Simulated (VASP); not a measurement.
# Rb2NaRhF6 (Fm-3m) in VASP: further runs

Rb2NaRhF6 is run at these levels: r2SCAN; tasks: single point.

Program: VASP 6.6.1. These are calculated values, not measurements. Logs are shortened: lines on timing, memory, paths and dates and some standing lists are left out, and cuts for length are marked.

## (1) The cell of the first run

It takes space group Fm-3m (No. 225, cubic). Conventional cell: a = 8.296 Å, b = 8.296 Å, c = 8.296 Å, α = 90.00°, β = 90.00°, γ = 90.00°. Rb (site symmetry -43m) has 12 F at 2.93 Å and 4 Na at 3.59 Å and 4 Rh at 3.59 Å within 3.9 Å. Na (site symmetry m-3m) has 6 F at 2.18 Å within 2.9 Å. Rh (site symmetry m-3m) has 6 F at 1.97 Å within 2.6 Å. Within 2.6 Å of F (site symmetry 4mm) lie 1 Rh at 1.97 Å and 1 Na at 2.18 Å.

## (2) Single point, r2SCAN

POSCAR

```
Rb2NaRhF6
1.0
    0.0000000000      4.1481899000      4.1481899000
    4.1481899000      0.0000000000      4.1481899000
    4.1481899000      4.1481899000      0.0000000000
Rb Na Rh F
2 1 1 6
Direct
    0.2500000000      0.2500000000      0.2500000000
    0.7500000000      0.7500000000      0.7500000000
    0.5000000000      0.5000000000      0.5000000000
    0.0000000000      0.0000000000      0.0000000000
    0.7621816166      0.2378183834      0.2378183834
    0.2378183834      0.7621816166      0.2378183834
    0.2378183834      0.7621816166      0.7621816166
    0.7621816166      0.2378183834      0.7621816166
    0.2378183834      0.2378183834      0.7621816166
    0.7621816166      0.7621816166      0.2378183834
```

INCAR.step1

```
PREC = Accurate
ENCUT = 520
ISMEAR = -1
SIGMA = 0.02
LREAL = F
LASPH = T
NELM = 100
NBANDS = 52
GGA = PE
ALGO = Normal
EDIFF = 1E-4
LWAVE = T
LCHARG = F
```

INCAR.step2

```
PREC = Accurate
ENCUT = 520
EDIFF = 1E-7
ISMEAR = -1
SIGMA = 0.02
LREAL = F
LASPH = T
NELM = 100
ALGO = Normal
ISIF = 2
LWAVE = F
LCHARG = F
METAGGA = R2SCAN
LMIXTAU = T
NBANDS = 52
ISTART = 1
```

KPOINTS

```
regular mesh
0
Gamma
  6 6 6
```

Potentials or basis: VASP PAW PBE potentials, release 64 (Rb_sv, Na_pv, Rh_pv, F).

Launch:

```bash
$ cat potpaw_PBE.64/Rb_sv/POTCAR potpaw_PBE.64/Na_pv/POTCAR potpaw_PBE.64/Rh_pv/POTCAR potpaw_PBE.64/F/POTCAR > POTCAR
$ cp INCAR.step1 INCAR
$ mpirun -np 1 vasp_std > vasp.out
$ cp INCAR.step2 INCAR
$ mpirun -np 1 vasp_std > vasp.out
```

OUTCAR:

```text
PREC = Accurate
   ENCUT = 520
   EDIFF = 1E-7
   ISMEAR = -1
   LREAL = F
   LASPH = T
   NELM = 100
   ISIF = 2
   METAGGA = R2SCAN
   ISTART = 1

 ion  position               nearest neighbor table
   1  0.250  0.250  0.250-   5 2.93   8 2.93  10 2.93   6 2.93   7 2.93  10 2.93   7 2.93   8 2.93
                             9 2.93   5 2.93   6 2.93   9 2.93   3 3.59   4 3.59   4 3.59   4 3.59
   2  0.750  0.750  0.750-   7 2.93   8 2.93  10 2.93   5 2.93   6 2.93  10 2.93   5 2.93   8 2.93
                             9 2.93   6 2.93   7 2.93   9 2.93   4 3.59   3 3.59   3 3.59   4 3.59
   3  0.500  0.500  0.500-   5 2.18   6 2.18   7 2.18   8 2.18   9 2.18  10 2.18   1 3.59   1 3.59
                             1 3.59   2 3.59   1 3.59   2 3.59   2 3.59   2 3.59
   4  0.000  0.000  0.000-   5 1.97   6 1.97   7 1.97   8 1.97   9 1.97  10 1.97   2 3.59   2 3.59
                             1 3.59   2 3.59   2 3.59   1 3.59   1 3.59   1 3.59
   5  0.762  0.238  0.238-   4 1.97   3 2.18   1 2.93   2 2.93   2 2.93   1 2.93
   6  0.238  0.762  0.238-   4 1.97   3 2.18   1 2.93   2 2.93   2 2.93   1 2.93
   7  0.238  0.762  0.762-   4 1.97   3 2.18   2 2.93   2 2.93   1 2.93   1 2.93
   8  0.762  0.238  0.762-   4 1.97   3 2.18   2 2.93   2 2.93   1 2.93   1 2.93
   9  0.238  0.238  0.762-   4 1.97   3 2.18   1 2.93   2 2.93   2 2.93   1 2.93
  10  0.762  0.762  0.238-   4 1.97   3 2.18   2 2.93   2 2.93   1 2.93   1 2.93

  LATTYP: Found a face centered cubic cell.
 ALAT       =     8.2963798000

  Lattice vectors:

 A1 = (   0.0000000000,   4.1481899000,   4.1481899000)
 A2 = (   4.1481899000,   0.0000000000,   4.1481899000)
 A3 = (   4.1481899000,   4.1481899000,   0.0000000000)

Analysis of symmetry for initial positions (statically):
=====================================================================
 Subroutine PRICEL returns:
 Original cell was already a primitive cell.

 Routine SETGRP: Setting up the symmetry group for a
 face centered cubic supercell.

 Subroutine GETGRP returns: Found 48 space group operations
 (whereof 48 operations were pure point group operations)
 out of a pool of 48 trial point group operations.

The static configuration has the point symmetry O_h .

Analysis of symmetry for dynamics (positions and initial velocities):
=====================================================================
 Subroutine PRICEL returns:
 Original cell was already a primitive cell.

 Routine SETGRP: Setting up the symmetry group for a
 face centered cubic supercell.

 Subroutine GETGRP returns: Found 48 space group operations
 (whereof 48 operations were pure point group operations)
 out of a pool of 48 trial point group operations.

The dynamic configuration has the point symmetry O_h .

 Subroutine INISYM returns: Found 48 space group operations
 (whereof 48 operations are pure point group operations),
 and found     1 'primitive' translations

----------------------------------------------------------------------------------------

                                     Primitive cell

  volume of cell :     142.7598

  direct lattice vectors                    reciprocal lattice vectors
     0.000000000  4.148189900  4.148189900    -0.120534501  0.120534501  0.120534501
     4.148189900  0.000000000  4.148189900     0.120534501 -0.120534501  0.120534501
     4.148189900  4.148189900  0.000000000     0.120534501  0.120534501 -0.120534501

  length of vectors
     5.866426416  5.866426416  5.866426416     0.208771880  0.208771880  0.208771880

  position of ions in fractional coordinates (direct lattice)
     0.250000000  0.250000000  0.250000000
     0.750000000  0.750000000  0.750000000
     0.500000000  0.500000000  0.500000000
     0.000000000  0.000000000  0.000000000
     0.762181617  0.237818383  0.237818383
     0.237818383  0.762181617  0.237818383
     0.237818383  0.762181617  0.762181617
     0.762181617  0.237818383  0.762181617
     0.237818383  0.237818383  0.762181617
     0.762181617  0.762181617  0.237818383

  ion indices of the primitive-cell ions
   primitive index   ion index
                 1           1
                 2           2
                 3           3
                 4           4
                 5           5
                 6           6
                 7           7
                 8           8
                 9           9
                10          10

----------------------------------------------------------------------------------------

 KPOINTS: regular mesh

Automatic generation of k-mesh.
 Grid dimensions read from file:
 generate k-points for:    6    6    6

 Generating k-lattice:

  Cartesian coordinates                     Fractional coordinates (reciprocal lattice)
    -0.020089084  0.020089084  0.020089084     0.166666667  0.000000000  0.000000000
     0.020089084 -0.020089084  0.020089084     0.000000000  0.166666667  0.000000000
     0.020089084  0.020089084 -0.020089084     0.000000000  0.000000000  0.166666667

  Length of vectors
     0.034795313  0.034795313  0.034795313

  Shift w.r.t. Gamma in fractional coordinates (k-lattice)
     0.000000000  0.000000000  0.000000000

 Subroutine IBZKPT returns following result:
 ===========================================

 Found     16 irreducible k-points:

 Following reciprocal coordinates:
            Coordinates               Weight
  0.000000  0.000000  0.000000      1.000000
  0.166667  0.000000  0.000000      8.000000
  0.333333  0.000000  0.000000      8.000000
  0.500000  0.000000  0.000000      4.000000
  0.166667  0.166667  0.000000      6.000000
  0.333333  0.166667  0.000000     24.000000
[... 8 lines left out ...]
 -0.333333  0.333333  0.166667     24.000000
 -0.333333  0.500000  0.166667     12.000000
   k-points           NKPTS =     16   k-points in BZ     NKDIM =     16   number of bands    NBANDS=     52
   number of dos      NEDOS =    301   number of ions     NIONS =     10
   total plane-waves  NPLWV = 110592
   dimension x,y,z NGX =    48 NGY =   48 NGZ =   48
   dimension x,y,z NGXF=    96 NGYF=   96 NGZF=   96
   ions per type =               2   1   1   6
   NGX,Y,Z   is equivalent  to a cutoff of  13.60, 13.60, 13.60 a.u.
   NGXF,Y,Z  is equivalent  to a cutoff of  27.20, 27.20, 27.20 a.u.
 SYSTEM =  unknown system
   PREC   = accura    normal or accurate (medium, high low for compatibility)
   ISTART =      1    job   : 0-new  1-cont  2-samecut
   ICHARG =      0    charge: 1-file 2-atom 10-const
   ISPIN  =      1    spin polarized calculation?
   LNONCOLLINEAR =      F non collinear calculations
   LSORBIT =      F    spin-orbit coupling
   LASPH  =      T    aspherical Exc in radial PAW
   ENCUT  =  520.0 eV  38.22 Ry    6.18 a.u.  10.91 10.91 10.91*2*pi/ulx,y,z
   NELM   =    100;   NELMIN=  2; NELMDL=  0     # of ELM steps
   EDIFF  = 0.1E-06   stopping-criterion for ELM
   LREAL  =      F    real-space projection
   EDIFFG = 0.1E-05   stopping-criterion for IOM
   NSW    =      0    number of steps for IOM
   IBRION =     -1    ionic relax: 0-MD 1-quasi-New 2-CG
   NFREE  =      0    steps in history (QN), initial steepest desc. (CG)
   ISIF   =      2    stress and relaxation
   ISYM   =      2    0-nonsym 1-usesym 2-fastsym
   POTIM  = 0.5000    time-step for ionic-motion
   TEBEG  =    0.0;   TEEND  =   0.0 temperature during run
   PSTRESS=    0.0 pullay stress
   NELECT =      82.0000    total number of electrons
   NUPDOWN=      -1.0000    fix difference up-down
   EMIN   =  10.00;   EMAX   =-10.00  energy-range for DOS
   EFERMI =   0.00;   METHOD = LEGACY
   ISMEAR =    -1;   SIGMA  =   0.02  broadening in eV -4-tet -1-fermi 0-gaus
   EFERMI_NEDOS =   21; number of points for ismear=-14 and -15
   IALGO  =     38    algorithm
   IMIX   =      4    mixing-type and parameters
     AMIX     =   0.40;   BMIX     =  1.00
     AMIX_MAG =   1.60;   BMIX_MAG =  1.00
  volume/ion in A,a.u.               =      14.28        96.34
  Fermi-wavevector in a.u.,A,eV,Ry     =   1.360852  2.571637 25.196868  1.851918
  Thomas-Fermi vector in A             =   2.487478
   LORBIT       =      0    0 simple, 1 ext, 2 COOP (PROOUT), +10 PAW based schemes
   METAGGA = R2SCAN    functional components
   LHFCALC =     F    Hartree Fock is set to
   AEXX    =    0.0000 exact exchange contribution
   IVDW    =     0    specifies the selected vdW correction
   LEPSILON=     F    determine dielectric tensor
   LRPA    =     F    only Hartree local field effects (RPA)
 non-spin polarized calculation
  energy-cutoff  :      520.00
  volume of cell :      142.76
 maximum number of plane-waves:      3866
 NGX is ok and might be reduce to    48
   NGX = 21   NGY = 21   NGZ = 21

 number of electron      82.0000019 magnetization

 Free energy of the ion-electron system (eV)
  ---------------------------------------------------
  ext. energy  EPLUGINS =         0.00000000
  ---------------------------------------------------
  free energy    TOTEN  =      -100.58172044 eV

  energy without entropy =     -100.58172044  energy(sigma->0) =     -100.58172044

 E-fermi :   1.4171     XC(G=0): -10.3745

 val. band max:        0.8398433695   @ k =   0.5000   0.5000   0.0000
 cond. band min:       3.4984381851   @ k =   0.5000   0.5000   0.0000
 fundamental gap:      2.6585948156
 Fermi energy:         1.4170659531

 k-point     1 :       0.0000    0.0000    0.0000
  band No.  band energies     occupation
      1     -46.7642      2.00000
      2     -46.7642      2.00000
      3     -46.7642      2.00000
      4     -24.7803      2.00000
      5     -24.5914      2.00000
      6     -23.0431      2.00000
[... 44 lines left out ...]
     51      11.7992      0.00000
     52      11.7992      0.00000
[... 823 lines left out ...]
     51      11.8249      0.00000
     52      11.8542      0.00000

------------------------ aborting loop because EDIFF is reached ----------------------------------------

  FORCE on cell =-STRESS in cart. coord.  units (eV):
  Direction    XX          YY          ZZ          XY          YZ          ZX
  --------------------------------------------------------------------------------------
  -------------------------------------------------------------------------------------
  Total        3.3821042      3.3821042      3.3821042      0.0000000      0.0000000      0.0000000
  in kB       37.9569821     37.9569821     37.9569821      0.0000000      0.0000000      0.0000000
  external PRESSURE =      37.9569821 kB  Pullay stress =       0.0000000 kB

 VOLUME and BASIS-vectors are now :
 -----------------------------------------------------------------------------
  energy-cutoff  :      520.00
  volume of cell :      142.76
      direct lattice vectors                 reciprocal lattice vectors
     0.000000000  4.148189900  4.148189900    -0.120534501  0.120534501  0.120534501
     4.148189900  0.000000000  4.148189900     0.120534501 -0.120534501  0.120534501
     4.148189900  4.148189900  0.000000000     0.120534501  0.120534501 -0.120534501

 POSITION                                       TOTAL-FORCE (eV/Angst)
 -----------------------------------------------------------------------------------
      2.07409      2.07409      2.07409        -0.000000     -0.000000      0.000000
      6.22228      6.22228      6.22228        -0.000000     -0.000000      0.000000
      4.14819      4.14819      4.14819        -0.000000     -0.000000      0.000000
      0.00000      0.00000      0.00000        -0.000000     -0.000000      0.000000
      1.97303      4.14819      4.14819         0.105741     -0.000000      0.000000
      4.14819      1.97303      4.14819        -0.000000      0.105741      0.000000
      6.32335      4.14819      4.14819        -0.105741     -0.000000      0.000000
      4.14819      6.32335      4.14819        -0.000000     -0.105741      0.000000
      4.14819      4.14819      1.97303        -0.000000     -0.000000      0.105741
      4.14819      4.14819      6.32335        -0.000000     -0.000000     -0.105741
 -----------------------------------------------------------------------------------
    total drift:                               -0.000000     -0.000000     -0.000000

  FREE ENERGIE OF THE ION-ELECTRON SYSTEM (eV)
  ---------------------------------------------------
  free  energy   TOTEN  =      -100.5817204402 eV

  energy  without entropy=     -100.5817204402  energy(sigma->0) =     -100.58172044
```

It took 23 min on 1 thread of Intel Xeon 8259CL, shared host; peak memory 0.4 GiB.

What came out:

- Free energy: -100.5817 eV
- Pressure: 3.8 GPa
- Largest force: 0.106 eV/Å
- Band gap on the k mesh: 2.66 eV

Forces on the atoms (eV/Å):
```
Rb   0.000  0.000  0.000
Rb   0.000  0.000  0.000
Na   0.000  0.000  0.000
Rh   0.000  0.000  0.000
F    0.106  0.000  0.000
F    0.000  0.106  0.000
F   -0.106  0.000  0.000
F    0.000 -0.106  0.000
F    0.000  0.000  0.106
F    0.000  0.000 -0.106
```

Levels at points of the mesh, in eV from the valence-band top:
```csv
k point,band 37,band 38,band 39,band 40,band 41,band 42,band 43,band 44,band 45,band 46
"(0.00, 0.00, 0.00)",-2.98,-2.98,-0.19,-0.19,-0.19,3.07,3.07,5.67,7.76,7.76
"(0.50, 0.00, 0.00)",-3.23,-3.17,-0.14,-0.09,-0.09,2.99,2.99,7.86,8.11,9.38
"(0.50, 0.50, 0.00)",-3.45,-3.00,-0.25,0.00,0.00,2.66,3.08,7.98,8.75,8.75
```

Caveat: the cell stands under pressure; the PAW data sets were made with another functional, which shifts forces and pressure a little.

## (3) Single point, r2SCAN

This run uses another cell than the first one, of 14.58 Å³/atom.

POSCAR

```
Rb2NaRhF6
1.0
    0.0000000000      4.1774034700      4.1774034700
    4.1774034700      0.0000000000      4.1774034700
    4.1774034700      4.1774034700      0.0000000000
Rb Na Rh F
2 1 1 6
Direct
    0.2500000000      0.2500000000      0.2500000000
    0.7500000000      0.7500000000      0.7500000000
    0.5000000000      0.5000000000      0.5000000000
    0.0000000000      0.0000000000      0.0000000000
    0.7632056400      0.2367943600      0.2367943600
    0.2367943600      0.7632056400      0.2367943600
    0.2367943600      0.7632056400      0.7632056400
    0.7632056400      0.2367943600      0.7632056400
    0.2367943600      0.2367943600      0.7632056400
    0.7632056400      0.7632056400      0.2367943600
```

INCAR.step1

```
SYSTEM = Rb2NaRhF6
PREC = Accurate
ENCUT = 520
ISMEAR = -1
SIGMA = 0.02
LREAL = .False.
LASPH = .True.
NELM = 80
NBANDS = 52
GGA = PE
ALGO = Normal
EDIFF = 1E-4
LWAVE = .True.
LCHARG = .False.
```

INCAR.step2

```
SYSTEM = Rb2NaRhF6
PREC = Accurate
ENCUT = 520
EDIFF = 1E-6
ISMEAR = -1
SIGMA = 0.02
LREAL = .False.
LASPH = .True.
NELM = 80
ALGO = Normal
ISIF = 2
LWAVE = .False.
LCHARG = .False.
METAGGA = R2SCAN
LMIXTAU = .True.
NBANDS = 52
ISTART = 1
```

KPOINTS

```
Automatic mesh
0
Gamma
  6 6 6
  0 0 0
```

Potentials or basis: VASP PAW PBE potentials, release 64 (Rb_sv, Na_pv, Rh_pv, F).

Launch:

```bash
$ cat potpaw_PBE.64/Rb_sv/POTCAR potpaw_PBE.64/Na_pv/POTCAR potpaw_PBE.64/Rh_pv/POTCAR potpaw_PBE.64/F/POTCAR > POTCAR
$ cp INCAR.step1 INCAR
$ mpirun -np 1 vasp_std > vasp.out
$ cp INCAR.step2 INCAR
$ mpirun -np 1 vasp_std > vasp.out
```

It took 18 min on 1 thread of Intel Xeon 8259CL, shared host; peak memory 0.4 GiB.

Results (log left out):

* Free energy: -100.6398 eV
* Pressure: 2.4 GPa
* Largest force: 0.101 eV/Å
* Band gap on the k mesh: 2.63 eV

Forces in eV/Å, atoms in the order of the input:
```
Rb   0.000  0.000  0.000
Rb   0.000  0.000  0.000
Na   0.000  0.000  0.000
Rh   0.000  0.000  0.000
F    0.101  0.000  0.000
F    0.000  0.101  0.000
F   -0.101  0.000  0.000
F    0.000 -0.101  0.000
F    0.000  0.000  0.101
F    0.000  0.000 -0.101
```

Levels at points of the mesh, in eV from the valence-band top:
| k point | band 37 | band 38 | band 39 | band 40 | band 41 | band 42 | band 43 | band 44 | band 45 | band 46 |
| --- | --- | --- | --- | --- | --- | --- | --- | --- | --- | --- |
| (0.00, 0.00, 0.00) | -2.95 | -2.95 | -0.18 | -0.18 | -0.18 | 3.03 | 3.03 | 5.56 | 7.75 | 7.75 |
| (0.50, 0.00, 0.00) | -3.19 | -3.12 | -0.14 | -0.09 | -0.09 | 2.96 | 2.96 | 7.74 | 7.96 | 9.31 |
| (0.50, 0.50, 0.00) | -3.40 | -2.97 | -0.24 | 0.00 | 0.00 | 2.63 | 3.05 | 7.87 | 8.68 | 8.71 |

Caveat: the PAW data sets were made with another functional, which shifts forces and pressure a little.

(Continued in part 2 of 2.)
